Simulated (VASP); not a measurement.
# SrAlGe (P-6m2) in VASP: single point with PBEsol

Aim: the single point of SrAlGe with PBEsol.

Program: VASP 6.6.1. These are calculated values, not measurements. Logs are shortened: lines on timing, memory, paths and dates and some standing lists are left out, and cuts for length are marked.

### 1 The cell of the first run

The structure is hexagonal, space group P-6m2 (No. 187). The conventional cell has a = 4.297 Å, b = 4.297 Å, c = 4.779 Å, α = 90.00°, β = 90.00°, γ = 120.00°. Sr (site symmetry -6m2) has 6 Al at 3.44 Å and 6 Ge at 3.44 Å and 6 Sr at 4.30 Å within 4.5 Å. Within 3.3 Å of Al (site symmetry -6m2) lie 3 Ge at 2.48 Å. Within 3.3 Å of Ge (site symmetry -6m2) lie 3 Al at 2.48 Å.

### 2 Single point, PBEsol

The input, INCAR:

```
SYSTEM = SrAlGe
PREC = Accurate
ENCUT = 500
EDIFF = 1E-6
ISMEAR = 0
SIGMA = 0.1
LREAL = .FALSE.
LASPH = .TRUE.
NELM = 120
ALGO = Normal
ISIF = 2
LWAVE = .FALSE.
LCHARG = .FALSE.
GGA = PS
NBANDS = 20
GGA_COMPAT = .FALSE.
```

The input, KPOINTS:

```
Automatic mesh
0
G
  7 7 6
  0 0 0
```

The input, POSCAR:

```
SrAlGe
1.0
    4.2965194800      0.0000000000      0.0000000000
   -2.1482597400      3.7208950200      0.0000000000
    0.0000000000      0.0000000000      4.7790221900
Sr Al Ge
1 1 1
Direct
    0.0000000000      0.0000000000      0.0000000000
    0.6666666700      0.3333333300      0.5000000000
    0.3333333300      0.6666666700      0.5000000000
```

Potentials or basis: VASP PAW PBE potentials, release 64 (Sr_sv, Al, Ge_d).

Run with:

```console
cat potpaw_PBE.64/Sr_sv/POTCAR potpaw_PBE.64/Al/POTCAR potpaw_PBE.64/Ge_d/POTCAR > POTCAR
mpirun -np 1 vasp_std > vasp.out
```

OUTCAR:

```text
SYSTEM = SrAlGe
   PREC = Accurate
   ENCUT = 500
   EDIFF = 1E-6
   ISMEAR = 0
   LREAL = .FALSE.
   LASPH = .TRUE.
   NELM = 120
   ISIF = 2
   GGA = PS

 ion  position               nearest neighbor table
   1  0.000  0.000  0.000-   2 3.44   3 3.44   2 3.44   3 3.44   2 3.44   2 3.44   3 3.44   3 3.44
                             2 3.44   2 3.44   3 3.44   3 3.44
   2  0.667  0.333  0.500-   3 2.48   3 2.48   3 2.48   1 3.44   1 3.44   1 3.44   1 3.44   1 3.44
                             1 3.44
   3  0.333  0.667  0.500-   2 2.48   2 2.48   2 2.48   1 3.44   1 3.44   1 3.44   1 3.44   1 3.44
                             1 3.44

  LATTYP: Found a hexagonal cell.
 ALAT       =     4.2965194800
 C/A-ratio  =     1.1123008315

  Lattice vectors:

 A1 = (   4.2965194800,   0.0000000000,   0.0000000000)
 A2 = (  -2.1482597400,   3.7208950200,   0.0000000000)
 A3 = (   0.0000000000,   0.0000000000,   4.7790221900)

Analysis of symmetry for initial positions (statically):
=====================================================================
 Subroutine PRICEL returns:
 Original cell was already a primitive cell.

 Routine SETGRP: Setting up the symmetry group for a
 hexagonal supercell.

 Subroutine GETGRP returns: Found 12 space group operations
 (whereof 12 operations were pure point group operations)
 out of a pool of 24 trial point group operations.

The static configuration has the point symmetry D_3h.

Analysis of symmetry for dynamics (positions and initial velocities):
=====================================================================
 Subroutine PRICEL returns:
 Original cell was already a primitive cell.

 Routine SETGRP: Setting up the symmetry group for a
 hexagonal supercell.

 Subroutine GETGRP returns: Found 12 space group operations
 (whereof 12 operations were pure point group operations)
 out of a pool of 24 trial point group operations.

The dynamic configuration has the point symmetry D_3h.

 Subroutine INISYM returns: Found 12 space group operations
 (whereof 12 operations are pure point group operations),
 and found     1 'primitive' translations

----------------------------------------------------------------------------------------

                                     Primitive cell

  volume of cell :      76.4017

  direct lattice vectors                    reciprocal lattice vectors
     4.296519480  0.000000000  0.000000000     0.232746530  0.134376272  0.000000000
    -2.148259740  3.720895020  0.000000000     0.000000000  0.268752543  0.000000000
     0.000000000  0.000000000  4.779022190     0.000000000  0.000000000  0.209247825

  length of vectors
     4.296519480  4.296519482  4.779022190     0.268752543  0.268752543  0.209247825

  position of ions in fractional coordinates (direct lattice)
     0.000000000  0.000000000  0.000000000
     0.666666670  0.333333330  0.500000000
     0.333333330  0.666666670  0.500000000

  ion indices of the primitive-cell ions
   primitive index   ion index
                 1           1
                 2           2
                 3           3

----------------------------------------------------------------------------------------

 KPOINTS: Automatic mesh

Automatic generation of k-mesh.
 Grid dimensions read from file:
 generate k-points for:    7    7    6

 Generating k-lattice:

  Cartesian coordinates                     Fractional coordinates (reciprocal lattice)
     0.033249504  0.019196610  0.000000000     0.142857143  0.000000000  0.000000000
     0.000000000  0.038393220  0.000000000     0.000000000  0.142857143  0.000000000
     0.000000000  0.000000000  0.034874638     0.000000000  0.000000000  0.166666667

  Length of vectors
     0.038393220  0.038393220  0.034874638

  Shift w.r.t. Gamma in fractional coordinates (k-lattice)
     0.000000000  0.000000000  0.000000000

 Subroutine IBZKPT returns following result:
 ===========================================

 Found     32 irreducible k-points:

 Following reciprocal coordinates:
            Coordinates               Weight
  0.000000  0.000000  0.000000      1.000000
  0.142857 -0.000000  0.000000      6.000000
  0.285714  0.000000  0.000000      6.000000
  0.428571  0.000000  0.000000      6.000000
  0.142857  0.142857  0.000000      6.000000
  0.285714  0.142857  0.000000     12.000000
[... 16 lines left out ...]
  0.428571  0.142857  0.333333     12.000000
  0.285714  0.285714  0.333333     12.000000
 [... further k-points ...]
   k-points           NKPTS =     32   k-points in BZ     NKDIM =     32   number of bands    NBANDS=     20
   number of dos      NEDOS =    301   number of ions     NIONS =      3
   total plane-waves  NPLWV =  36864
   dimension x,y,z NGX =    32 NGY =   32 NGZ =   36
   dimension x,y,z NGXF=    64 NGYF=   64 NGZF=   72
   ions per type =               1   1   1
   NGX,Y,Z   is equivalent  to a cutoff of  12.38, 12.38, 12.52 a.u.
   NGXF,Y,Z  is equivalent  to a cutoff of  24.76, 24.76, 25.05 a.u.
 SYSTEM =  SrAlGe
   PREC   = accura    normal or accurate (medium, high low for compatibility)
   ISTART =      0    job   : 0-new  1-cont  2-samecut
   ICHARG =      2    charge: 1-file 2-atom 10-const
   ISPIN  =      1    spin polarized calculation?
   LNONCOLLINEAR =      F non collinear calculations
   LSORBIT =      F    spin-orbit coupling
   LASPH  =      T    aspherical Exc in radial PAW
   ENCUT  =  500.0 eV  36.75 Ry    6.06 a.u.   7.83  7.83  8.71*2*pi/ulx,y,z
   NELM   =    120;   NELMIN=  2; NELMDL= -5     # of ELM steps
   EDIFF  = 0.1E-05   stopping-criterion for ELM
   LREAL  =      F    real-space projection
   EDIFFG = 0.1E-04   stopping-criterion for IOM
   NSW    =      0    number of steps for IOM
   IBRION =     -1    ionic relax: 0-MD 1-quasi-New 2-CG
   NFREE  =      0    steps in history (QN), initial steepest desc. (CG)
   ISIF   =      2    stress and relaxation
   ISYM   =      2    0-nonsym 1-usesym 2-fastsym
   POTIM  = 0.5000    time-step for ionic-motion
   TEBEG  =    0.0;   TEEND  =   0.0 temperature during run
   PSTRESS=    0.0 pullay stress
   NELECT =      27.0000    total number of electrons
   NUPDOWN=      -1.0000    fix difference up-down
   EMIN   =  10.00;   EMAX   =-10.00  energy-range for DOS
   EFERMI =   0.00;   METHOD = LEGACY
   ISMEAR =     0;   SIGMA  =   0.10  broadening in eV -4-tet -1-fermi 0-gaus
   EFERMI_NEDOS =   21; number of points for ismear=-14 and -15
   IALGO  =     38    algorithm
   IMIX   =      4    mixing-type and parameters
     AMIX     =   0.40;   BMIX     =  1.00
     AMIX_MAG =   1.60;   BMIX_MAG =  1.00
  volume/ion in A,a.u.               =      25.47       171.86
  Fermi-wavevector in a.u.,A,eV,Ry     =   1.157431  2.187227 18.226988  1.339646
  Thomas-Fermi vector in A             =   2.294042
   LORBIT       =      0    0 simple, 1 ext, 2 COOP (PROOUT), +10 PAW based schemes
   GGA     = PS    functional components
   LHFCALC =     F    Hartree Fock is set to
   AEXX    =    0.0000 exact exchange contribution
   IVDW    =     0    specifies the selected vdW correction
   LEPSILON=     F    determine dielectric tensor
   LRPA    =     F    only Hartree local field effects (RPA)
 non-spin polarized calculation
 Gauss-broadening in eV      SIGMA  =   0.10
  energy-cutoff  :      500.00
  volume of cell :       76.40
 maximum number of plane-waves:      1952
 NGX is ok and might be reduce to    32
   NGX = 15   NGY = 15   NGZ = 17

 number of electron      26.9999997 magnetization

 Free energy of the ion-electron system (eV)
  ---------------------------------------------------
  ext. energy  EPLUGINS =         0.00000000
  ---------------------------------------------------
  free energy    TOTEN  =       -12.34302258 eV

  energy without entropy =      -12.33776531  energy(sigma->0) =      -12.34039394

 E-fermi :   4.3351     XC(G=0):  -9.5200

 val. band max:        4.2619215308   @ k =   0.4286   0.1429   0.1667
 cond. band min:       4.3507050762   @ k =   0.2857   0.0000   0.1667
 fundamental gap:      0.0887835454
 Fermi energy:         4.3351459736

 k-point     1 :       0.0000    0.0000    0.0000
  band No.  band energies     occupation
      1     -31.0326      2.00000
      2     -19.9273      2.00000
      3     -19.9273      2.00000
      4     -19.8994      2.00000
      5     -19.8916      2.00000
      6     -19.8916      2.00000
[... 12 lines left out ...]
     19       8.4812      0.00000
     20       8.7482      0.00000

 k-point     2 :       0.1429   -0.0000    0.0000
  band No.  band energies     occupation
      1     -31.0308      2.00000
      2     -19.9274      2.00000
      3     -19.9266      2.00000
      4     -19.8989      2.00000
      5     -19.8919      2.00000
      6     -19.8917      2.00000
[... 12 lines left out ...]
     19       8.2247      0.00000
     20       8.6303      0.00000

 k-point     3 :       0.2857    0.0000    0.0000
  band No.  band energies     occupation
      1     -31.0267      2.00000
      2     -19.9276      2.00000
      3     -19.9251      2.00000
      4     -19.8979      2.00000
      5     -19.8927      2.00000
      6     -19.8918      2.00000
[... 12 lines left out ...]
     19       8.3270      0.00000
     20       9.1295      0.00000

 k-point     4 :       0.4286    0.0000    0.0000
  band No.  band energies     occupation
      1     -31.0233      2.00000
      2     -19.9278      2.00000
      3     -19.9239      2.00000
      4     -19.8971      2.00000
      5     -19.8933      2.00000
      6     -19.8920      2.00000
[... 12 lines left out ...]
     19       9.3384      0.00000
     20      10.0584      0.00000

 k-point     5 :       0.1429    0.1429    0.0000
  band No.  band energies     occupation
      1     -31.0278      2.00000
      2     -19.9274      2.00000
      3     -19.9257      2.00000
      4     -19.8982      2.00000
      5     -19.8924      2.00000
      6     -19.8918      2.00000
[... 12 lines left out ...]
     19       8.5148      0.00000
     20       9.1482      0.00000
[... 353 lines left out ...]
      6     -19.8921      2.00000
[... 12 lines left out ...]
     19       8.7913      0.00000
     20       9.3442      0.00000

 k-point    22 :       0.2857    0.1429    0.3333
  band No.  band energies     occupation
      1     -31.0231      2.00000
      2     -19.9274      2.00000
      3     -19.9246      2.00000
      4     -19.8968      2.00000
      5     -19.8928      2.00000
      6     -19.8923      2.00000
[... 12 lines left out ...]
     19       9.3751      0.00000
     20       9.8648      0.00000

 k-point    23 :       0.4286    0.1429    0.3333
  band No.  band energies     occupation
      1     -31.0215      2.00000
      2     -19.9274      2.00000
      3     -19.9241      2.00000
      4     -19.8963      2.00000
      5     -19.8930      2.00000
      6     -19.8924      2.00000
[... 12 lines left out ...]
     19       9.8547      0.00000
     20       9.9188      0.00000

 k-point    24 :       0.2857    0.2857    0.3333
  band No.  band energies     occupation
      1     -31.0211      2.00000
      2     -19.9265      2.00000
      3     -19.9249      2.00000
      4     -19.8963      2.00000
      5     -19.8930      2.00000
      6     -19.8925      2.00000
[... 12 lines left out ...]
     19       9.2170      0.00000
     20       9.7616      0.00000

 [... further k-points ...]
[... 5 lines left out ...]
  --------------------------------------------------------------------------------------
  -------------------------------------------------------------------------------------
  Total       -0.4222109     -0.4222109     -0.7361317      0.0000000      0.0000000      0.0000000
  in kB       -8.8539449     -8.8539449    -15.4369977      0.0000000      0.0000000      0.0000000
  external PRESSURE =     -11.0482958 kB  Pullay stress =       0.0000000 kB

 VOLUME and BASIS-vectors are now :
 -----------------------------------------------------------------------------
  energy-cutoff  :      500.00
  volume of cell :       76.40
      direct lattice vectors                 reciprocal lattice vectors
     4.296519480  0.000000000  0.000000000     0.232746530  0.134376272  0.000000000
    -2.148259740  3.720895020  0.000000000     0.000000000  0.268752543  0.000000000
     0.000000000  0.000000000  4.779022190     0.000000000  0.000000000  0.209247825

 POSITION                                       TOTAL-FORCE (eV/Angst)
 -----------------------------------------------------------------------------------
      0.00000      0.00000      0.00000        -0.000000      0.000000      0.000000
      2.14826      1.24030      2.38951        -0.000000      0.000000      0.000000
     -0.00000      2.48060      2.38951         0.000000      0.000000      0.000000
 -----------------------------------------------------------------------------------
    total drift:                                0.000016     -0.000009     -0.000000

  FREE ENERGIE OF THE ION-ELECTRON SYSTEM (eV)
  ---------------------------------------------------
  free  energy   TOTEN  =       -12.3430225760 eV

  energy  without entropy=      -12.3377653105  energy(sigma->0) =      -12.34039394
```

Wall time 22 s (1 thread of Intel Xeon (Emerald Rapids), shared host); peak memory 0.21 GiB.

What came out:

| Property | Result |
| --- | --- |
| Free energy | -12.3430 eV |
| Pressure | -1.1 GPa |
| Band gap on the k mesh | zero (an odd number of electrons rules out a gap without spin polarisation) |

Levels at points of the mesh, in eV from the Fermi level:
```csv
k point,band 10,band 11,band 12,band 13,band 14,band 15,band 16,band 17
"(0.00, 0.00, 0.00)",-10.28,-1.71,-1.30,-1.30,-0.66,0.53,2.67,2.67
"(0.00, 0.00, 0.50)",-9.77,-4.19,-0.95,-0.95,0.71,1.46,1.46,2.60
```

Caveat: the PAW data sets were made with another functional, which shifts forces and pressure a little.

The gap in the log of VASP goes by the Fermi energy; the results here count the filled bands.